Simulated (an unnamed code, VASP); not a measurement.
# Fe (Iron-alpha): VASP beside the unnamed code

Aim: how closely do two programs agree when they are given the same cell, functional and k mesh? The cell is taken from a series of VASP runs on this material, whose earlier steps may have relaxed, scaled or displaced it; both programs get it as it stands.

Method: plane waves, with VASP 6.6.1 beside it; relaxation of cell and atoms at PBEsol and zone-centre phonons at PBEsol, in the unnamed code.

**1. Starting point**

The structure is cubic, space group Im-3m (No. 229). Conventional cell: a = 2.783 Å, b = 2.783 Å, c = 2.783 Å, α = 90.00°, β = 90.00°, γ = 90.00°. Nearest to Fe lie 8 Fe at 2.41 Å.

Structure file:

```cif
data_structure
_symmetry_space_group_name_H-M 'Im-3m'
_symmetry_Int_Tables_number 229
_cell_length_a 2.7826
_cell_length_b 2.7826
_cell_length_c 2.7826
_cell_angle_alpha 90.000
_cell_angle_beta 90.000
_cell_angle_gamma 90.000
_cell_volume 21.55
loop_
_atom_site_label
_atom_site_type_symbol
_atom_site_symmetry_multiplicity
_atom_site_Wyckoff_symbol
_atom_site_fract_x
_atom_site_fract_y
_atom_site_fract_z
_atom_site_occupancy
Fe1 Fe 2 a 0.00000 0.00000 0.00000 1
```

**2. VASP: relaxation of cell and atoms, PBEsol**

The relaxed volume is the usual yardstick between codes: its relative difference is about their pressure difference at one cell divided by the bulk modulus.

Lines of VASP's logs that name or quote its potential files are left out.

INCAR

```
SYSTEM = Fe
PREC = Accurate
ENCUT = 400
EDIFF = 1E-06
NELM = 100
ISMEAR = 1
SIGMA = 0.2
LREAL = .FALSE.
ALGO = Normal
GGA = PS
NBANDS = 12
ISPIN = 2
MAGMOM = 2.24
LASPH = .TRUE.
LMAXMIX = 4
LORBIT = 11
LWAVE = .FALSE.
LCHARG = .FALSE.
KPAR = 4
IBRION = 2
NSW = 60
ISIF = 3
EDIFFG = -0.01
```

POSCAR

```
Fe
1.0
   -1.3912983545      1.3912983545      1.3912983545
    1.3912983545     -1.3912983545      1.3912983545
    1.3912983545      1.3912983545     -1.3912983545
Fe
1
Direct
    0.0000000000      0.0000000000      0.0000000000
```

KPOINTS

```
Automatic mesh
0
Gamma
13 13 13
0 0 0
```

Potentials, in the order of the species: Fe (PBE family, release 64).

Command:

```console
mpirun -np 4 vasp_std
```

Numbers of over 12 decimals in the logs are rounded to 6 here.

What it wrote:

```text
[banner, memory and clock lines left out]
running    4 mpi-ranks, on    1 nodes
 distrk:  each k-point on    1 cores,    4 groups
 distr:  one band on    1 cores,    1 groups

 POSCAR found type information on POSCAR Fe
 POSCAR found :  1 types and       1 ions
|                                                                             |
|               ----> ADVICE to this user running VASP <----                  |
|                                                                             |
|     You enforced a specific xc type in the INCAR file but a different       |
|     [... a line on the potential file left out ...]
|     I HOPE YOU KNOW WHAT YOU ARE DOING!                                     |
|                                                                             |

 LDA part: xc-table for (Slater+PW92), standard interpolation
 POSCAR, INCAR and KPOINTS ok, starting setup
 FFT: planning ... GRIDC
 FFT: planning ... GRID_SOFT
 FFT: planning ... GRID
 WAVECAR not read
 entering main loop
       N       E                     dE             d eps       ncg     rms          rms(c)
DAV:   1     0.154151881256E+02    0.15415E+02   -0.33475E+03  4444   0.674E+02
DAV:   2    -0.957123796307E+01   -0.24986E+02   -0.22981E+02  4248   0.119E+02
DAV:   3    -0.101301015813E+02   -0.55886E+00   -0.55747E+00  4700   0.204E+01
DAV:   4    -0.101318665005E+02   -0.17649E-02   -0.17648E-02  4504   0.104E+00
DAV:   5    -0.101318765002E+02   -0.99997E-05   -0.10000E-04  4648   0.809E-02    0.127E+01
DAV:   6    -0.899126896732E+01    0.11406E+01   -0.10925E+01  4516   0.444E+01    0.501E+00
DAV:   7    -0.893738691435E+01    0.53882E-01   -0.57104E-01  4664   0.985E+00    0.323E+00
DAV:   8    -0.892812627087E+01    0.92606E-02   -0.50869E-03  4816   0.475E-01    0.137E+00
DAV:   9    -0.891971600733E+01    0.84103E-02   -0.48041E-03  5312   0.388E-01    0.316E-01
DAV:  10    -0.891949472114E+01    0.22129E-03   -0.52667E-04  4544   0.231E-01    0.815E-02
DAV:  11    -0.891949521669E+01   -0.49555E-06   -0.48506E-05  4532   0.795E-02    0.255E-02
DAV:  12    -0.891949693668E+01   -0.17200E-05   -0.22622E-06  4412   0.204E-02    0.947E-03
DAV:  13    -0.891949915698E+01   -0.22203E-05   -0.12579E-06  3424   0.140E-02    0.192E-03
DAV:  14    -0.891949891931E+01    0.23767E-06   -0.31968E-08  2096   0.184E-03
   1 F= -.89194989E+01 E0= -.89188249E+01  d E =-.891950E+01  mag=     2.0616
 curvature:   0.00 expect dE= 0.000E+00 dE for cont linesearch  0.000E+00
 trial: gam= 0.00000 g(F)=  0.166E-62 g(S)=  0.651E-04 ort = 0.000E+00 (trialstep = 0.100E+01)
 search vector abs. value=  0.651E-04
 bond charge predicted
       N       E                     dE             d eps       ncg     rms          rms(c)
DAV:   1    -0.892023579735E+01   -0.73664E-03   -0.13013E-02  4484   0.171E+00    0.263E-01
DAV:   2    -0.891957134921E+01    0.66445E-03   -0.64145E-03  4560   0.980E-01    0.225E-01
DAV:   3    -0.891950522412E+01    0.66125E-04   -0.38980E-04  4668   0.257E-01    0.850E-02
DAV:   4    -0.891949837063E+01    0.68535E-05   -0.42821E-06  4644   0.277E-02    0.190E-02
DAV:   5    -0.891949332053E+01    0.50501E-05   -0.70629E-06  4572   0.223E-02    0.311E-03
DAV:   6    -0.891949327135E+01    0.49187E-07   -0.23843E-07  2096   0.407E-03
   2 F= -.89194933E+01 E0= -.89188304E+01  d E =0.564796E-05  mag=     2.0577
 trial-energy change:    0.000006  1 .order    0.000006   -0.000065    0.000078
 step:   0.4552(harm=  0.4552)  dis= 0.00000  next Energy=    -8.919514 (dE=-0.148E-04)
 bond charge predicted
       N       E                     dE             d eps       ncg     rms          rms(c)
DAV:   1    -0.891973680572E+01   -0.24349E-03   -0.38730E-03  4476   0.934E-01    0.142E-01
DAV:   2    -0.891953672960E+01    0.20008E-03   -0.18832E-03  4556   0.528E-01    0.120E-01
DAV:   3    -0.891951947069E+01    0.17259E-04   -0.10766E-04  4660   0.135E-01    0.467E-02
DAV:   4    -0.891951698194E+01    0.24887E-05   -0.11073E-06  3772   0.140E-02    0.105E-02
DAV:   5    -0.891951431854E+01    0.26634E-05   -0.21470E-06  3848   0.112E-02    0.161E-03
DAV:   6    -0.891951445263E+01   -0.13409E-06   -0.58892E-08  2024   0.189E-03
   3 F= -.89195145E+01 E0= -.89188447E+01  d E =-.155333E-04  mag=     2.0598
 curvature:  -0.23 expect dE=-0.650E-07 dE for cont linesearch -0.650E-07
 trial: gam= 0.00000 g(F)=  0.685E-63 g(S)=  0.286E-06 ort =-0.431E-05 (trialstep = 0.891E+00)
 search vector abs. value=  0.286E-06
 reached required accuracy - stopping structural energy minimisation
```

Hardware: 4 MPI ranks of Intel Xeon Platinum 8488C (Sapphire Rapids), shared host.

OUTCAR, selected parts (step 2):

```text
ion  position               nearest neighbor table
   1  0.000  0.000  0.000-

  LATTYP: Found a body centered cubic cell.
 ALAT       =     2.7825967090

 Subroutine GETGRP returns: Found 48 space group operations
 (whereof 48 operations were pure point group operations)

The static configuration has the point symmetry O_h .

 Found     84 irreducible k-points:

   k-points           NKPTS =     84   k-points in BZ     NKDIM =     84   number of bands    NBANDS=     12

   dimension x,y,z NGX =    16 NGY =   16 NGZ =   16
   dimension x,y,z NGXF=    32 NGYF=   32 NGZF=   32

   ENCUT  =  400.0 eV  29.40 Ry    5.42 a.u.   3.93  3.93  3.93*2*pi/ulx,y,z

   NELECT =       8.0000    total number of electrons

 k-points in reciprocal lattice and weights: Automatic mesh
   0.00000000  0.00000000  0.00000000       0.000
   0.07692308  0.00000000  0.00000000       0.005
   0.15384615  0.00000000  0.00000000       0.005
   0.23076923  0.00000000  0.00000000       0.005
   0.30769231  0.00000000  0.00000000       0.005
   0.38461538  0.00000000  0.00000000       0.005
   0.46153846  0.00000000  0.00000000       0.005
   0.07692308  0.07692308  0.00000000       0.011
   0.15384615  0.07692308 -0.00000000       0.022
[...]
-0.46153846 -0.46153846  0.38461538       0.004
  -0.46153846  0.46153846  0.46153846       0.003

 average (electrostatic) potential at core
       1 -42.6943

 E-fermi :   6.3021

 spin component 1
 k-point     1 :       0.0000    0.0000    0.0000
  band No.  band energies     occupation
    ...
      2       3.8492      1.00000
      3       3.8492      1.00000
      4       3.8492      1.00000
      5       5.2139      1.00000
      6       5.2139      1.00000
      7      31.7105      0.00000
      8      31.7105      0.00000
      9      31.7105      0.00000
     10      37.1769      0.00000
     11      37.1769      0.00000
    ...

 k-point     2 :       0.0769    0.0000    0.0000
  band No.  band energies     occupation
    ...
      2       3.7758      1.00000
      3       3.8416      1.00000
      4       3.9926      1.00000
      5       5.1423      1.00000
      6       5.2203      1.00000
      7      30.2274      0.00000
      8      31.3552      0.00000
      9      31.5789      0.00000
     10      36.4376      0.00000
     11      37.2164      0.00000
    ...

 k-point     3 :       0.1538    0.0000    0.0000
  band No.  band energies     occupation
    ...
      2       3.5761      1.00000
      3       3.7821      1.00000
      4       4.4016      1.00000
      5       5.0192      1.00000
      6       5.2410      1.00000
      7      27.1196      0.00000
      8      30.1089      0.00000
      9      31.2843      0.00000
     10      34.4840      0.00000
     11      35.8080      0.00000
    ...

 k-point     4 :       0.2308    0.0000    0.0000
  band No.  band energies     occupation
    ...
      2       3.3028      1.00000
      3       3.6842      1.00000
      4       5.0090      1.00000
      5       5.0140      1.00000
      6       5.2796      1.00000
      7      23.5262      0.00000
      8      28.4016      0.00000
      9      30.9792      0.00000
     10      31.9814      0.00000
     11      34.9171      0.00000
    ...

 k-point     5 :       0.3077    0.0000    0.0000
  band No.  band energies     occupation
    ...
      2       3.0230      1.00000
      3       3.9198      1.00000
      4       5.1277      1.00000
      5       5.3336      1.00000
      6       5.7183      1.00015
      7      19.9375      0.00000
      8      26.8323      0.00000
      9      29.8425      0.00000
     10      30.7385      0.00000
     11      34.5590      0.00000
    ...

 k-point     6 :       0.3846    0.0000    0.0000
  band No.  band energies     occupation
      1       0.9468      1.00000
      2       2.7986      1.00000
      3       4.8955      1.00000
      4       5.3790      1.00000
      5       5.3891      1.00000
      6       6.3557      0.28166
      7      16.7051      0.00000
      8      25.6783      0.00000
      9      28.2416      0.00000
     10      30.5808      0.00000
    ...

  Total        0.0014048      0.0014048      0.0014048      0.0000000     -0.0000000      0.0000000
  in kB        0.2092211      0.2092211      0.2092211      0.0000000     -0.0000000      0.0000000
  external PRESSURE =       0.2092211 kB  Pullay stress =       0.0000000 kB

  energy-cutoff  :      400.00
  volume of cell :       10.76
      direct lattice vectors                 reciprocal lattice vectors
    -1.390650536  1.390650536  1.390650536     0.000000000  0.359543959  0.359543959
     1.390650536 -1.390650536  1.390650536     0.359543959  0.000000000  0.359543959
     1.390650536  1.390650536 -1.390650536     0.359543959  0.359543959  0.000000000

 POSITION                                       TOTAL-FORCE (eV/Angst)
 -----------------------------------------------------------------------------------
      0.00000      0.00000      0.00000        -0.000000     -0.000000      0.000000
 -----------------------------------------------------------------------------------
    total drift:                                0.000000     -0.000000      0.000000

  FREE ENERGIE OF THE ION-ELECTRON SYSTEM (eV)
  ---------------------------------------------------
  free  energy   TOTEN  =        -8.9195144526 eV

  energy  without entropy=       -8.9175051763  energy(sigma->0) =       -8.91884469

 reached required accuracy - stopping structural energy minimisation

 total charge
# of ion       s       p       d       tot
------------------------------------------
    1        0.514   0.595   6.283   7.392

 magnetization (x)
# of ion       s       p       d       tot
------------------------------------------
    1       -0.013  -0.051   2.105   2.041

[... 6 further parts left out ...]
```

The cell holds one magnetic atom, so no antiferromagnetic order fits into it.

[end of part 1 of 2]

[Lines on the potential files, build, host, timing and source positions are cut from VASP's logs without a mark.]

[Logs are printed without paths, hosts, clocks, repeated set-up lines and the standing remarks that a program may print on its own settings, such as how far it seeks lower states.]

[Hosts, paths, dates, database ids (printed as entryN), source tags and the programs' standing remarks are cut or masked in the printed files.]
